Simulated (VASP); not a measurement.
# HfB2: molecular dynamics

How do the atoms of HfB2 move at these temperatures? The start is a cell from a database of measured crystal structures.

Method: PBEsol; plane waves and PAW (Hf, B), in VASP 6.6.1.

## Step 1: The starting structure

It takes space group P6/mmm (No. 191, hexagonal). Conventional cell: a = 3.140 Å, b = 3.140 Å, c = 3.480 Å, α = 90.00°, β = 90.00°, γ = 120.00°. Hf has 12 B at 2.51 Å nearest. Nearest to B lie 3 B at 1.81 Å and 6 Hf at 2.51 Å. Farther neighbours are not listed.

## Step 2: Relax the host

Cell and atoms are relaxed first, so that later runs start from this functional's own cell.

Input file INCAR:

```
SYSTEM = HfB2
PREC = Accurate
ENCUT = 420
EDIFF = 1E-06
NELM = 120
ISMEAR = 0
SIGMA = 0.1
LREAL = .FALSE.
ALGO = Normal
GGA = PS
NBANDS = 11
LASPH = .TRUE.
LORBIT = 11
LWAVE = .FALSE.
LCHARG = .FALSE.
KPAR = 4
IBRION = 2
NSW = 40
ISIF = 3
EDIFFG = -0.02
POTIM = 0.4
```

Input file POSCAR:

```
HfB2
1.0
    3.1400000000      0.0000000000      0.0000000000
   -1.5700000000      2.7193197679      0.0000000000
    0.0000000000      0.0000000000      3.4800000000
Hf B
1 2
Direct
    0.0000000000      0.0000000000      0.0000000000
    0.6666666667      0.3333333333      0.5000000000
    0.3333333333      0.6666666667      0.5000000000
```

Input file KPOINTS:

```
Automatic mesh
0
Gamma
7 7 6
0 0 0
```

PAW data sets: Hf and B (PBE family, release 64).

Launch:

```bash
$ mpirun -np 4 vasp_std
```

The program printed:

```text
[banner, memory and clock lines left out]
running    4 mpi-ranks, on    1 nodes
 distrk:  each k-point on    1 cores,    4 groups
 distr:  one band on    1 cores,    1 groups

 POSCAR found type information on POSCAR HfB
 POSCAR found :  2 types and       3 ions
|                                                                             |
|               ----> ADVICE to this user running VASP <----                  |
|                                                                             |
|     You enforced a specific xc type in the INCAR file but a different       |
|     [... a line on the potential file left out ...]
|     I HOPE YOU KNOW WHAT YOU ARE DOING!                                     |
|                                                                             |

 LDA part: xc-table for (Slater+PW92), standard interpolation
 POSCAR, INCAR and KPOINTS ok, starting setup
 FFT: planning ... GRIDC
 FFT: planning ... GRID_SOFT
 FFT: planning ... GRID
 WAVECAR not read
 entering main loop
       N       E                     dE             d eps       ncg     rms          rms(c)
DAV:   1    -0.360439654471E+00   -0.36044E+00   -0.39176E+03   704   0.661E+02
DAV:   2    -0.292942669273E+02   -0.28934E+02   -0.27944E+02   946   0.117E+02
DAV:   3    -0.301506171968E+02   -0.85635E+00   -0.85012E+00   971   0.183E+01
DAV:   4    -0.301549125757E+02   -0.42954E-02   -0.42924E-02   958   0.122E+00
DAV:   5    -0.301549207491E+02   -0.81733E-05   -0.81722E-05   903   0.502E-02    0.202E+01
DAV:   6    -0.281381209941E+02    0.20168E+01   -0.42628E+00   891   0.104E+01    0.104E+01
DAV:   7    -0.279500844530E+02    0.18804E+00   -0.82875E-01   926   0.497E+00    0.259E+00
DAV:   8    -0.279245333168E+02    0.25551E-01   -0.94437E-02   848   0.167E+00    0.574E-01
DAV:   9    -0.279220571714E+02    0.24761E-02   -0.13528E-02   820   0.612E-01    0.226E-01
DAV:  10    -0.279218477834E+02    0.20939E-03   -0.17125E-03   820   0.226E-01    0.499E-02
DAV:  11    -0.279218178048E+02    0.29979E-04   -0.82619E-05   900   0.588E-02    0.202E-02
DAV:  12    -0.279218159449E+02    0.18599E-05   -0.11711E-05   960   0.190E-02    0.474E-03
DAV:  13    -0.279218159713E+02   -0.26382E-07   -0.26764E-07   403   0.363E-03
   1 F= -.27921816E+02 E0= -.27921066E+02  d E =-.279218E+02
 curvature:   0.00 expect dE= 0.000E+00 dE for cont linesearch  0.000E+00
 trial: gam= 0.00000 g(F)=  0.574E-49 g(S)=  0.220E-01 ort = 0.000E+00 (trialstep = 0.100E+01)
 search vector abs. value=  0.220E-01
 bond charge predicted
       N       E                     dE             d eps       ncg     rms          rms(c)
DAV:   1    -0.279254496059E+02   -0.36337E-02   -0.19542E-01   704   0.417E+00    0.130E+00
DAV:   2    -0.279236075184E+02    0.18421E-02   -0.37569E-03   940   0.362E-01    0.768E-01
DAV:   3    -0.279231068938E+02    0.50062E-03   -0.65428E-04   788   0.156E-01    0.132E-01
DAV:   4    -0.279230787188E+02    0.28175E-04   -0.78797E-05   885   0.484E-02    0.883E-03
DAV:   5    -0.279230788244E+02   -0.10555E-06   -0.18440E-06   755   0.104E-02
   2 F= -.27923079E+02 E0= -.27922367E+02  d E =-.126285E-02
 trial-energy change:   -0.001263  1 .order   -0.001000   -0.022029    0.020030
 step:   0.5331(harm=  0.5238)  dis= 0.00000  next Energy=   -27.927728 (dE=-0.591E-02)
 bond charge predicted
       N       E                     dE             d eps       ncg     rms          rms(c)
DAV:   1    -0.279283088318E+02   -0.52301E-02   -0.41985E-02   704   0.192E+00    0.616E-01
DAV:   2    -0.279278902481E+02    0.41858E-03   -0.81941E-04   929   0.169E-01    0.365E-01
DAV:   3    -0.279277621647E+02    0.12808E-03   -0.14408E-04   794   0.731E-02    0.617E-02
DAV:   4    -0.279277522952E+02    0.98695E-05   -0.17995E-05   876   0.229E-02    0.369E-03
DAV:   5    -0.279277524607E+02   -0.16548E-06   -0.40772E-07   388   0.497E-03
   3 F= -.27927752E+02 E0= -.27927028E+02  d E =-.593649E-02
 curvature:  -0.26 expect dE=-0.730E-04 dE for cont linesearch -0.169E-07
 trial: gam= 0.01438 g(F)=  0.873E-50 g(S)=  0.279E-03 ort =-0.377E-04 (trialstep = 0.907E+00)
 search vector abs. value=  0.282E-03
 bond charge predicted
       N       E                     dE             d eps       ncg     rms          rms(c)
DAV:   1    -0.279279330314E+02   -0.18074E-03   -0.34447E-03   738   0.413E-01    0.353E-02
DAV:   2    -0.279279073776E+02    0.25654E-04   -0.10480E-04   958   0.630E-02    0.195E-02
DAV:   3    -0.279279045096E+02    0.28680E-05   -0.86719E-06   959   0.172E-02    0.988E-03
DAV:   4    -0.279279040431E+02    0.46655E-06   -0.76925E-07   436   0.556E-03
   4 F= -.27927904E+02 E0= -.27927183E+02  d E =-.151582E-03
 trial-energy change:   -0.000152  1 .order   -0.000152   -0.000252   -0.000051
 step:   1.1384(harm=  1.1384)  dis= 0.00000  next Energy=   -27.927911 (dE=-0.159E-03)
 reached required accuracy - stopping structural energy minimisation
```

It took 4.4 s on 4 MPI ranks of Intel Xeon 6975P-C (Granite Rapids), shared host; peak memory 0.55 GiB; 15 s of CPU time.

Lines that name or quote the potential files are left out of all logs, and their timing lines are given in words.

From OUTCAR (step 2):

```text
ion  position               nearest neighbor table
   1  0.000  0.000  0.000-   2 2.51   3 2.51   2 2.51   3 2.51   2 2.51   2 2.51   3 2.51   3 2.51
                             2 2.51   2 2.51   3 2.51   3 2.51
   2  0.667  0.333  0.500-   3 1.81   3 1.81   3 1.81   1 2.51   1 2.51   1 2.51   1 2.51   1 2.51
                             1 2.51
   3  0.333  0.667  0.500-   2 1.81   2 1.81   2 1.81   1 2.51   1 2.51   1 2.51   1 2.51   1 2.51
                             1 2.51

  LATTYP: Found a hexagonal cell.
 ALAT       =     3.1400000000
 C/A-ratio  =     1.1082802548

 Subroutine GETGRP returns: Found 24 space group operations
 (whereof 24 operations were pure point group operations)

The static configuration has the point symmetry D_6h.

 Found     32 irreducible k-points:

   k-points           NKPTS =     32   k-points in BZ     NKDIM =     32   number of bands    NBANDS=     11

   dimension x,y,z NGX =    24 NGY =   24 NGZ =   24
   dimension x,y,z NGXF=    48 NGYF=   48 NGZF=   48

   ENCUT  =  420.0 eV  30.87 Ry    5.56 a.u.   5.25  5.25  5.82*2*pi/ulx,y,z

   NELECT =      10.0000    total number of electrons

 k-points in reciprocal lattice and weights: Automatic mesh
   0.00000000  0.00000000  0.00000000       0.003
   0.14285714  0.00000000  0.00000000       0.020
   0.28571429  0.00000000  0.00000000       0.020
   0.42857143  0.00000000  0.00000000       0.020
   0.14285714  0.14285714  0.00000000       0.020
   0.28571429  0.14285714  0.00000000       0.041
   0.42857143  0.14285714  0.00000000       0.020
   0.28571429  0.28571429  0.00000000       0.020
   0.00000000  0.00000000  0.16666667       0.007
[...]
0.42857143  0.14285714  0.50000000       0.020
   0.28571429  0.28571429  0.50000000       0.020

 average (electrostatic) potential at core
       1 -32.3986       2 -24.7541       3 -24.7541

 E-fermi :   7.7629

 k-point     1 :       0.0000    0.0000    0.0000
  band No.  band energies     occupation
      1      -5.8539      2.00000
      2       4.8965      2.00000
      3       5.0143      2.00000
      4       5.0143      2.00000
      5       5.2138      2.00000
      6      12.0494      0.00000
      7      12.0494      0.00000
      8      12.7506      0.00000
      9      12.7506      0.00000
     10      12.9847      0.00000
    ...

 k-point     2 :       0.1429    0.0000    0.0000
  band No.  band energies     occupation
      1      -5.4328      2.00000
      2       3.9032      2.00000
      3       4.8511      2.00000
      4       4.9838      2.00000
      5       5.2955      2.00000
      6      10.7288      0.00000
      7      11.7344      0.00000
      8      11.7557      0.00000
      9      12.4168      0.00000
     10      13.9573      0.00000
    ...

 k-point     3 :       0.2857    0.0000    0.0000
  band No.  band energies     occupation
      1      -4.2663      2.00000
      2       1.7848      2.00000
      3       4.2271      2.00000
      4       4.7827      2.00000
      5       5.6030      2.00000
      6      10.2790      0.00000
      7      11.1798      0.00000
      8      11.4008      0.00000
      9      12.2061      0.00000
     10      14.1838      0.00000
    ...

  Total        0.0157908      0.0157908     -0.0205100     -0.0000000     -0.0000000      0.0000000
  in kB        0.8646403      0.8646403     -1.1230495     -0.0000000     -0.0000000      0.0000000
  external PRESSURE =       0.2020770 kB  Pullay stress =       0.0000000 kB

  energy-cutoff  :      420.00
  volume of cell :       29.26
      direct lattice vectors                 reciprocal lattice vectors
     3.127604491 -0.000000000  0.000000000     0.319733522  0.184598235 -0.000000000
    -1.563802246  2.708584942 -0.000000000     0.000000000  0.369196470 -0.000000000
     0.000000000  0.000000000  3.454013591    -0.000000000  0.000000000  0.289518259

 POSITION                                       TOTAL-FORCE (eV/Angst)
 -----------------------------------------------------------------------------------
     -1.56380      2.70858      3.45401         0.000000     -0.000000      0.000000
      1.56380      0.90286      1.72701         0.000000     -0.000000      0.000000
     -0.00000      1.80572      1.72701        -0.000000      0.000000     -0.000000
 -----------------------------------------------------------------------------------
    total drift:                                0.000000     -0.000000      0.000000

  FREE ENERGIE OF THE ION-ELECTRON SYSTEM (eV)
  ---------------------------------------------------
  free  energy   TOTEN  =       -27.9279040431 eV

  energy  without entropy=      -27.9264614697  energy(sigma->0) =      -27.92718276

 reached required accuracy - stopping structural energy minimisation

 total charge
# of ion       s       p       d       tot
------------------------------------------
    1        0.475   0.739   2.575   3.789
    2        0.665   1.283   0.000   1.948
    3        0.665   1.283   0.000   1.948
--------------------------------------------------
tot          1.805   3.304   2.575   7.684

[... 3 further parts left out ...]
```

The k-mesh is coarse for a metal. The PAW data sets were made with PBE, which is usual practice but a small mismatch for other functionals. The data set Hf keeps the semicore shell frozen, which is cheaper and a little less accurate. The run keeps the 24 symmetry operations of its start, so it cannot find a distortion of lower symmetry.

Relaxation path:

```csv
step,energy less that of the first step (eV),largest force (eV/Å),pressure (GPa),volume (Å³)
1,0.0000,0.0000,-4.04,29.71
2,-0.0013,0.0000,3.90,28.86
3,-0.0059,0.0000,0.07,29.26
4,-0.0061,0.0000,0.02,29.26
```

```csv
"conventional cell, symmetrised",before,after,change
a (Å),3.140,3.128,-0.4 %
b (Å),3.140,3.128,-0.4 %
c (Å),3.480,3.454,-0.7 %
volume (Å³/atom),9.90,9.75,-1.5 %
```

Final coordinates:

```cif
data_structure
_symmetry_space_group_name_H-M 'P 1'
_symmetry_Int_Tables_number 1
_cell_length_a 3.1276
_cell_length_b 3.1276
_cell_length_c 3.4540
_cell_angle_alpha 90.000
_cell_angle_beta 90.000
_cell_angle_gamma 120.000
_cell_volume 29.26
loop_
_atom_site_label
_atom_site_type_symbol
_atom_site_fract_x
_atom_site_fract_y
_atom_site_fract_z
_atom_site_occupancy
Hf1 Hf 0.00000 0.00000 0.00000 1
B2 B 0.66667 0.33333 0.50000 1
B3 B 0.33333 0.66667 0.50000 1
```

This step gave:

```yaml
electronic_cycles: 27
electrons: 10
free_energy_toten: -27.93 eV
energy_at_zero_smearing: -27.93 eV
fermi_energy: 7.763 eV
labelled_metallic_from_the_levels_on_this_mesh: yes
```

The run ended after 4 ionic steps, 0.006 eV below its first step, once forces and stress met EDIFFG = -0.02.

(Part 1 of 3 ends here.)

[Lines on the potential files, build, host, timing and source positions are cut from VASP's logs without a mark.]

[Logs are printed without paths, hosts, clocks, repeated set-up lines and the standing remarks that a program may print on its own settings, such as how far it seeks lower states.]

[Hosts, paths, dates, database ids (printed as entryN), source tags and the programs' standing remarks are cut or masked in the printed files.]

[Runs that stopped without an error message from VASP are left out.]
